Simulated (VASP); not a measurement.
# BaScO2F (Amm2) in VASP: notebook

Runs on BaScO2F. Level: PBEsol. Tasks: single point.

Everything below comes from runs of VASP 6.6.1. Logs are shortened: lines on timing, memory, paths and dates and some standing lists are left out, and cuts for length are marked.

### Step 1. The cell of the first run

Symmetry: Amm2, No. 38, orthorhombic system. The conventional cell has a = 4.211 Å, b = 5.950 Å, c = 5.950 Å, α = 90.00°, β = 90.00°, γ = 90.00°. Within 3.9 Å of Ba (site symmetry mm2) lie 4 F at 2.97 Å and 8 O at 2.98 Å and 6 Sc at 3.25 to 3.68 Å. Within 2.5 Å of Sc (site symmetry mm2) lie 4 O at 1.79 to 2.48 Å and 2 F at 2.16 Å. Within 2.5 Å of O (site symmetry m) lie 2 Sc at 1.79 to 2.48 Å. Within 3.0 Å of F (site symmetry mm2) lie 2 Sc at 2.16 Å and 4 Ba at 2.97 Å and 8 O at 2.98 Å.

### Step 2. Single point, PBEsol (all Sc atoms moved -0.500 Å, as atom 2 along Cartesian [1 1 0])

INCAR reads:

```
SYSTEM = BaScO2F
  PREC = Accurate
  ENCUT = 520
  EDIFF = 1E-6
  ISMEAR = 0
  SIGMA = 0.05
  LREAL = .FALSE.
  LASPH = .TRUE.
  NELM = 80
  ALGO = Normal
  ISIF = 2
  LWAVE = .FALSE.
  LCHARG = .FALSE.
  GGA = PS
  NBANDS = 28
```

KPOINTS reads:

```
regular mesh
0
G
  6 6 6
  0 0 0
```

POSCAR reads:

```
BaScO2F
1.0
    4.2069470000      0.0000000000      0.0000000000
    0.0000000000      4.2069470000      0.0000000000
    0.0000000000      0.0000000000      4.2114130000
Ba Sc O F
1 1 2 1
Direct
    0.5000000000      0.5000000000      0.5000000000
   -0.0840403719     -0.0840403719      0.0000000000
    0.5000000000      0.0000000000      0.0000000000
    0.0000000000      0.5000000000      0.0000000000
    0.0000000000      0.0000000000      0.5000000000
```

Potentials or basis: VASP PAW PBE potentials, release 64 (Ba_sv, Sc_sv, O, F).

Launch:

```console
> cat potpaw_PBE.64/Ba_sv/POTCAR potpaw_PBE.64/Sc_sv/POTCAR potpaw_PBE.64/O/POTCAR potpaw_PBE.64/F/POTCAR > POTCAR
> mpirun -np 1 vasp_std > vasp.out
```

OUTCAR:

```text
SYSTEM = BaScO2F
   PREC = Accurate
   ENCUT = 520
   EDIFF = 1E-6
   ISMEAR = 0
   LREAL = .FALSE.
   LASPH = .TRUE.
   NELM = 80
   ISIF = 2
   GGA = PS

 ion  position               nearest neighbor table
   1  0.500  0.500  0.500-   5 2.97   5 2.97   5 2.97   5 2.97   4 2.98   3 2.98   4 2.98   3 2.98
                             4 2.98   3 2.98   4 2.98   3 2.98   2 3.25   2 3.25   2 3.68   2 3.68
   2  0.916  0.916  0.000-   3 1.79   4 1.79   5 2.16   5 2.16   3 2.48   4 2.48   1 3.25   1 3.25
                             1 3.68   1 3.68   1 3.68   1 3.68   1 4.06   1 4.06
   3  0.500  0.000  0.000-   2 1.79   2 2.48   1 2.98   1 2.98   1 2.98   1 2.98
   4  0.000  0.500  0.000-   2 1.79   2 2.48   1 2.98   1 2.98   1 2.98   1 2.98
   5  0.000  0.000  0.500-   2 2.16   2 2.16   1 2.97   1 2.97   1 2.97   1 2.97

  LATTYP: Found a simple tetragonal cell.
 ALAT       =     4.2069470000
 C/A-ratio  =     1.0010615774

  Lattice vectors:

 A1 = (   4.2069470000,   0.0000000000,   0.0000000000)
 A2 = (   0.0000000000,   4.2069470000,   0.0000000000)
 A3 = (   0.0000000000,   0.0000000000,   4.2114130000)

Analysis of symmetry for initial positions (statically):
=====================================================================
 Subroutine PRICEL returns:
 Original cell was already a primitive cell.

 Routine SETGRP: Setting up the symmetry group for a
 simple tetragonal supercell.

 Subroutine GETGRP returns: Found  4 space group operations
 (whereof  4 operations were pure point group operations)
 out of a pool of 16 trial point group operations.

The static configuration has the point symmetry C_2v.

Analysis of symmetry for dynamics (positions and initial velocities):
=====================================================================
 Subroutine PRICEL returns:
 Original cell was already a primitive cell.

 Routine SETGRP: Setting up the symmetry group for a
 simple tetragonal supercell.

 Subroutine GETGRP returns: Found  4 space group operations
 (whereof  4 operations were pure point group operations)
 out of a pool of 16 trial point group operations.

The dynamic configuration has the point symmetry C_2v.

 Subroutine INISYM returns: Found  4 space group operations
 (whereof  4 operations are pure point group operations),
 and found     1 'primitive' translations

----------------------------------------------------------------------------------------

                                     Primitive cell

  volume of cell :      74.5353

[... 97 lines left out ...]
   NSW    =      0    number of steps for IOM
   IBRION =     -1    ionic relax: 0-MD 1-quasi-New 2-CG
   NFREE  =      0    steps in history (QN), initial steepest desc. (CG)
   ISIF   =      2    stress and relaxation
   ISYM   =      2    0-nonsym 1-usesym 2-fastsym
   POTIM  = 0.5000    time-step for ionic-motion
   TEBEG  =    0.0;   TEEND  =   0.0 temperature during run
   PSTRESS=    0.0 pullay stress
   NELECT =      40.0000    total number of electrons
   NUPDOWN=      -1.0000    fix difference up-down
   EMIN   =  10.00;   EMAX   =-10.00  energy-range for DOS
   EFERMI =   0.00;   METHOD = LEGACY
   ISMEAR =     0;   SIGMA  =   0.05  broadening in eV -4-tet -1-fermi 0-gaus
   EFERMI_NEDOS =   21; number of points for ismear=-14 and -15
   IALGO  =     38    algorithm
   IMIX   =      4    mixing-type and parameters
     AMIX     =   0.40;   BMIX     =  1.00
     AMIX_MAG =   1.60;   BMIX_MAG =  1.00
  volume/ion in A,a.u.               =      14.91       100.60
  Fermi-wavevector in a.u.,A,eV,Ry     =   1.330375  2.514045 24.080932  1.769899
  Thomas-Fermi vector in A             =   2.459467
   LORBIT       =      0    0 simple, 1 ext, 2 COOP (PROOUT), +10 PAW based schemes
   GGA     = PS    functional components
   LHFCALC =     F    Hartree Fock is set to
   AEXX    =    0.0000 exact exchange contribution
   IVDW    =     0    specifies the selected vdW correction
   LEPSILON=     F    determine dielectric tensor
   LRPA    =     F    only Hartree local field effects (RPA)
 non-spin polarized calculation
 Gauss-broadening in eV      SIGMA  =   0.05
  energy-cutoff  :      520.00
  volume of cell :       74.54
 maximum number of plane-waves:      2024
   NGX = 15   NGY = 15   NGZ = 15

 number of electron      39.9999985 magnetization

 Free energy of the ion-electron system (eV)
  ---------------------------------------------------
  ext. energy  EPLUGINS =         0.00000000
  ---------------------------------------------------
  free energy    TOTEN  =       -37.04047886 eV

  energy without entropy =      -37.04047886  energy(sigma->0) =      -37.04047886

 E-fermi :   2.6100     XC(G=0): -10.5766

 val. band max:        2.3639934875   @ k =   0.5000   0.5000   0.5000
 cond. band min:       5.6703627909   @ k =   0.0000   0.0000   0.0000
 fundamental gap:      3.3063693033
 Fermi energy:         2.6099977733

 k-point     1 :       0.0000    0.0000    0.0000
  band No.  band energies     occupation
      1     -44.0852      2.00000
      2     -23.8590      2.00000
      3     -23.2914      2.00000
      4     -23.0922      2.00000
      5     -23.0771      2.00000
      6     -20.8489      2.00000
[... 733 lines left out ...]
     27       9.2457      0.00000
     28      10.3337      0.00000

 [... further k-points ...]

------------------------ aborting loop because EDIFF is reached ----------------------------------------

  FORCE on cell =-STRESS in cart. coord.  units (eV):
  Direction    XX          YY          ZZ          XY          YZ          ZX
  --------------------------------------------------------------------------------------
  -------------------------------------------------------------------------------------
  Total        5.1163371      5.1163371     -1.8715993     -1.0215954      0.0000000      0.0000000
  in kB      109.9785060    109.9785060    -40.2310668    -21.9597608      0.0000000      0.0000000
  external PRESSURE =      59.9086484 kB  Pullay stress =       0.0000000 kB

 VOLUME and BASIS-vectors are now :
 -----------------------------------------------------------------------------
  energy-cutoff  :      520.00
  volume of cell :       74.54
      direct lattice vectors                 reciprocal lattice vectors
     4.206947000  0.000000000  0.000000000     0.237702068  0.000000000  0.000000000
     0.000000000  4.206947000  0.000000000     0.000000000  0.237702068  0.000000000
     0.000000000  0.000000000  4.211413000     0.000000000  0.000000000  0.237449996

 POSITION                                       TOTAL-FORCE (eV/Angst)
 -----------------------------------------------------------------------------------
      2.10347      2.10347      2.10571        -0.959133     -0.959133      0.000000
      3.85339      3.85339      0.00000         4.724039      4.724039      0.000000
      2.10347      0.00000      0.00000        -3.376872     -0.071504      0.000000
      0.00000      2.10347      0.00000        -0.071504     -3.376872      0.000000
      0.00000      0.00000      2.10571        -0.316530     -0.316530      0.000000
 -----------------------------------------------------------------------------------
    total drift:                                0.000307      0.000307     -0.000001

  FREE ENERGIE OF THE ION-ELECTRON SYSTEM (eV)
  ---------------------------------------------------
  free  energy   TOTEN  =       -37.0404788632 eV

  energy  without entropy=      -37.0404788632  energy(sigma->0) =      -37.04047886
```

OSZICAR:

```text
N       E                     dE             d eps       ncg     rms          rms(c)
DAV:   1     0.488174544231E+03    0.48817E+03   -0.19392E+04  2920   0.144E+03
DAV:   2     0.147774043357E+02   -0.47340E+03   -0.45621E+03  3264   0.448E+02
DAV:   3    -0.411483525161E+02   -0.55926E+02   -0.54846E+02  4128   0.154E+02
DAV:   4    -0.433974382575E+02   -0.22491E+01   -0.22418E+01  4696   0.327E+01
DAV:   5    -0.434348987295E+02   -0.37460E-01   -0.37418E-01  4100   0.342E+00    0.241E+01
DAV:   6    -0.373179157165E+02    0.61170E+01   -0.36075E+01  4788   0.510E+01    0.112E+01
DAV:   7    -0.371264921245E+02    0.19142E+00   -0.30200E+00  4288   0.134E+01    0.719E+00
DAV:   8    -0.370451378717E+02    0.81354E-01   -0.48187E-01  4340   0.714E+00    0.817E-01
DAV:   9    -0.370404381521E+02    0.46997E-02   -0.35462E-02  4512   0.173E+00    0.294E-01
DAV:  10    -0.370402784588E+02    0.15969E-03   -0.63928E-03  4712   0.884E-01    0.856E-02
DAV:  11    -0.370404686468E+02   -0.19019E-03   -0.60742E-04  4188   0.206E-01    0.340E-02
DAV:  12    -0.370404736623E+02   -0.50154E-05   -0.61828E-05  4368   0.763E-02    0.155E-02
DAV:  13    -0.370404793051E+02   -0.56428E-05   -0.18393E-05  4708   0.400E-02    0.470E-03
DAV:  14    -0.370404788632E+02    0.44194E-06   -0.15485E-06  2792   0.988E-03
   1 F= -.37040479E+02 E0= -.37040479E+02  d E =-.410241E-14
```

stdout:

```text
POSCAR found type information on POSCAR BaScO F
 POSCAR found :  4 types and       5 ions
 scaLAPACK will be used
 -----------------------------------------------------------------------------
|                                                                             |
|                                                                             |
|     You enforced a specific xc type in the INCAR file but a different       |
|     I HOPE YOU KNOW WHAT YOU ARE DOING!                                     |
|                                                                             |
 -----------------------------------------------------------------------------

 LDA part: xc-table for (Slater+PW92), standard interpolation
 POSCAR, INCAR and KPOINTS ok, starting setup
 FFT: planning ... GRIDC
 FFT: planning ... GRID_SOFT
 FFT: planning ... GRID
 WAVECAR not read
 entering main loop
```

Run time: 1.8 min. Hardware: 1 thread of Intel Xeon 8259CL, shared host; peak memory 0.26 GiB.

What came out:

```yaml
Free_energy: -37.0405 eV
Pressure: 6.0 GPa
Largest_force: 6.681 eV/Å
Band_gap_on_the_k_mesh: 3.31 eV (least direct gap 3.74 eV)
```

Forces on the atoms (eV/Å):
```
Ba  -0.959 -0.959  0.000
Sc   4.724  4.724  0.000
O   -3.377 -0.072  0.000
O   -0.072 -3.377  0.000
F   -0.317 -0.317  0.000
```

Stress tensor (GPa, compression positive):
```
11.00 -2.20  0.00
-2.20 11.00  0.00
 0.00  0.00 -4.02
```

Levels at points of the mesh, in eV from the valence-band top:
| k point | band 18 | band 19 | band 20 | band 21 | band 22 | band 23 |
| --- | --- | --- | --- | --- | --- | --- |
| (0.00, 0.00, 0.00) | -1.13 | -1.09 | -0.44 | 3.31 | 3.68 | 4.13 |
| (0.50, 0.00, 0.00) | -1.56 | -1.39 | -0.52 | 4.72 | 4.81 | 5.66 |
| (0.50, 0.50, 0.00) | -2.08 | -1.86 | -0.08 | 4.36 | 5.84 | 6.34 |
| (0.00, 0.00, 0.50) | -1.81 | -1.17 | -0.46 | 4.65 | 5.35 | 5.40 |
| (0.50, 0.00, 0.50) | -1.24 | -0.95 | -0.62 | 4.72 | 5.48 | 5.89 |
| (0.50, 0.50, 0.50) | -1.40 | -1.17 | 0.00 | 4.45 | 4.91 | 5.30 |

Caveat: the cell differs from its parent crystal (all Sc atoms moved -0.500 Å, as atom 2 along Cartesian [1 1 0]); the cell stands under pressure; the PAW data sets were made with another functional, which shifts forces and pressure a little; spin-orbit coupling is left out, which moves the levels of the heavy elements. A k mesh can miss the band edges.

### Step 3. Single point, PBEsol (all Sc atoms moved +0.375 Å, as atom 2 along Cartesian [1 1 0])

INCAR reads:

```
  PREC = Accurate
  ENCUT = 520
  EDIFF = 1E-6
  ISMEAR = 0
  SIGMA = 0.05
  LREAL = False
  LASPH = True
  NELM = 100
  ALGO = Normal
  ISIF = 2
  LWAVE = False
  LCHARG = False
  GGA = PS
  NBANDS = 28
```

KPOINTS reads:

```
Automatic mesh
0
Gamma
  6 6 6
```

POSCAR, as its differences from that of step 2:

```diff
@@ -9,3 +9,3 @@
     0.5000000000      0.5000000000      0.5000000000
-   -0.0840403719     -0.0840403719      0.0000000000
+    0.0630302790      0.0630302790      0.0000000000
     0.5000000000      0.0000000000      0.0000000000
```

Potentials or basis: VASP PAW PBE potentials, release 64 (Ba_sv, Sc_sv, O, F).

Launch:

```console
> cat potpaw_PBE.64/Ba_sv/POTCAR potpaw_PBE.64/Sc_sv/POTCAR potpaw_PBE.64/O/POTCAR potpaw_PBE.64/F/POTCAR > POTCAR
> mpirun -np 1 vasp_std > vasp.out
```

It took 1.7 min on 1 thread of Intel Xeon 8259CL, shared host; peak memory 0.26 GiB.

It converged, with:

```
Free energy            : -37.6997 eV
Pressure               : 1.3 GPa
Largest force          : 3.977 eV/Å
Band gap on the k mesh : 3.30 eV (least direct gap 3.86 eV)
```

Forces in eV/Å, atoms in the order of the input:
```
Ba   0.694  0.694  0.000
Sc  -2.812 -2.812  0.000
O    1.708  0.208  0.000
O    0.208  1.708  0.000
F    0.203  0.203  0.000
```

Stress tensor (GPa, compression positive):
```
 4.08 -0.26  0.00
-0.26  4.08  0.00
 0.00  0.00 -4.38
```

Levels at points of the mesh, in eV from the valence-band top:
```csv
k point,band 18,band 19,band 20,band 21,band 22,band 23
"(0.00, 0.00, 0.00)",-1.15,-0.89,-0.55,3.30,3.65,3.78
"(0.50, 0.00, 0.00)",-1.62,-1.43,-0.74,4.34,4.69,5.43
"(0.50, 0.50, 0.00)",-2.26,-2.20,-0.09,4.36,5.50,5.75
"(0.00, 0.00, 0.50)",-1.98,-0.97,-0.60,4.47,5.05,5.30
"(0.50, 0.00, 0.50)",-1.22,-0.98,-0.84,4.43,5.55,5.67
"(0.50, 0.50, 0.50)",-1.35,-1.23,0.00,4.35,5.02,5.28
```

Caveat: the cell differs from its parent crystal (all Sc atoms moved +0.375 Å, as atom 2 along Cartesian [1 1 0]); the PAW data sets were made with another functional, which shifts forces and pressure a little; spin-orbit coupling is left out, which moves the levels of the heavy elements. A k mesh can miss the band edges.

### Step 4. Single point, PBEsol (all Sc atoms moved -0.250 Å, as atom 2 along Cartesian [1 1 0])

INCAR reads:

```
  PREC = Accurate
  ENCUT = 520
  EDIFF = 1E-6
  ISMEAR = 0
  SIGMA = 0.05
  LREAL = False
  LASPH = True
  NELM = 80
  ALGO = Normal
  ISIF = 2
  LWAVE = False
  LCHARG = True
  GGA = PS
  LELF = True
  LVHAR = True
  NBANDS = 28
```

KPOINTS is that of step 3.

POSCAR, as its differences from that of step 3:

```diff
@@ -9,3 +9,3 @@
     0.5000000000      0.5000000000      0.5000000000
-    0.0630302790      0.0630302790      0.0000000000
+   -0.0420201860     -0.0420201860      0.0000000000
     0.5000000000      0.0000000000      0.0000000000
```

Launch:

```console
> cat potpaw_PBE.64/Ba_sv/POTCAR potpaw_PBE.64/Sc_sv/POTCAR potpaw_PBE.64/O/POTCAR potpaw_PBE.64/F/POTCAR > POTCAR
> mpirun -np 1 vasp_std > vasp.out
```

Wall time 1.9 min (1 thread of Intel Xeon 8259CL, shared host); peak memory 0.26 GiB.

Results (log left out):

| Quantity | Value |
| --- | --- |
| Free energy | -38.0655 eV |
| Pressure | -2.1 GPa |
| Largest force | 2.002 eV/Å |
| Band gap on the k mesh | 3.26 eV (least direct gap 3.76 eV) |

Forces on the atoms (eV/Å):
```
Ba  -0.448 -0.448  0.000
Sc   1.415  1.415  0.000
O   -0.677 -0.178  0.000
O   -0.178 -0.677  0.000
F   -0.113 -0.113  0.000
```

Stress tensor (GPa, compression positive):
```
-0.82  0.23  0.00
 0.23 -0.82  0.00
 0.00  0.00 -4.56
```

Levels at points of the mesh, in eV from the valence-band top:
```csv
k point,band 17,band 18,band 19,band 20,band 21,band 22,band 23,band 24
"(0.00, 0.00, 0.00)",-1.21,-1.16,-0.66,-0.50,3.26,3.39,3.47,3.59
"(0.50, 0.00, 0.00)",-1.79,-1.68,-1.47,-0.95,3.83,4.65,5.09,5.37
"(0.50, 0.50, 0.00)",-2.59,-2.40,-2.31,-0.09,4.30,5.13,5.22,5.73
"(0.00, 0.00, 0.50)",-2.14,-2.01,-0.77,-0.60,4.28,4.49,4.56,5.24
"(0.50, 0.00, 0.50)",-1.80,-1.21,-1.06,-0.97,4.13,5.35,5.42,5.76
"(0.50, 0.50, 0.50)",-2.25,-1.33,-1.28,0.00,4.26,5.11,5.26,5.39
```

Caveat: the cell differs from its parent crystal (all Sc atoms moved -0.250 Å, as atom 2 along Cartesian [1 1 0]); the PAW data sets were made with another functional, which shifts forces and pressure a little; spin-orbit coupling is left out, which moves the levels of the heavy elements.

### Step 5. Overview

```tsv
cell	gap on the mesh (eV)	pressure (GPa)	largest force (eV/Å)
as given, atomic positions A	3.31	6.0	6.68
as given, atomic positions B	3.30	1.3	3.98
as given, atomic positions C	3.26	-2.1	2.00
```

Alike in all rows: task single point; level PBEsol; potentials or basis VASP PAW PBE potentials, release 64 (Ba_sv, Sc_sv, O, F); no spin polarisation; k mesh 6 × 6 × 6; cutoff (eV) 520; smearing gaussian 0.05 eV.

Caveats: the PAW data sets were made with another functional, which shifts forces and pressure a little; spin-orbit coupling is left out, which moves the levels of the heavy elements; the cell stands under pressure (at least some runs).

Absolute energies hang on the potentials; compare differences alone.
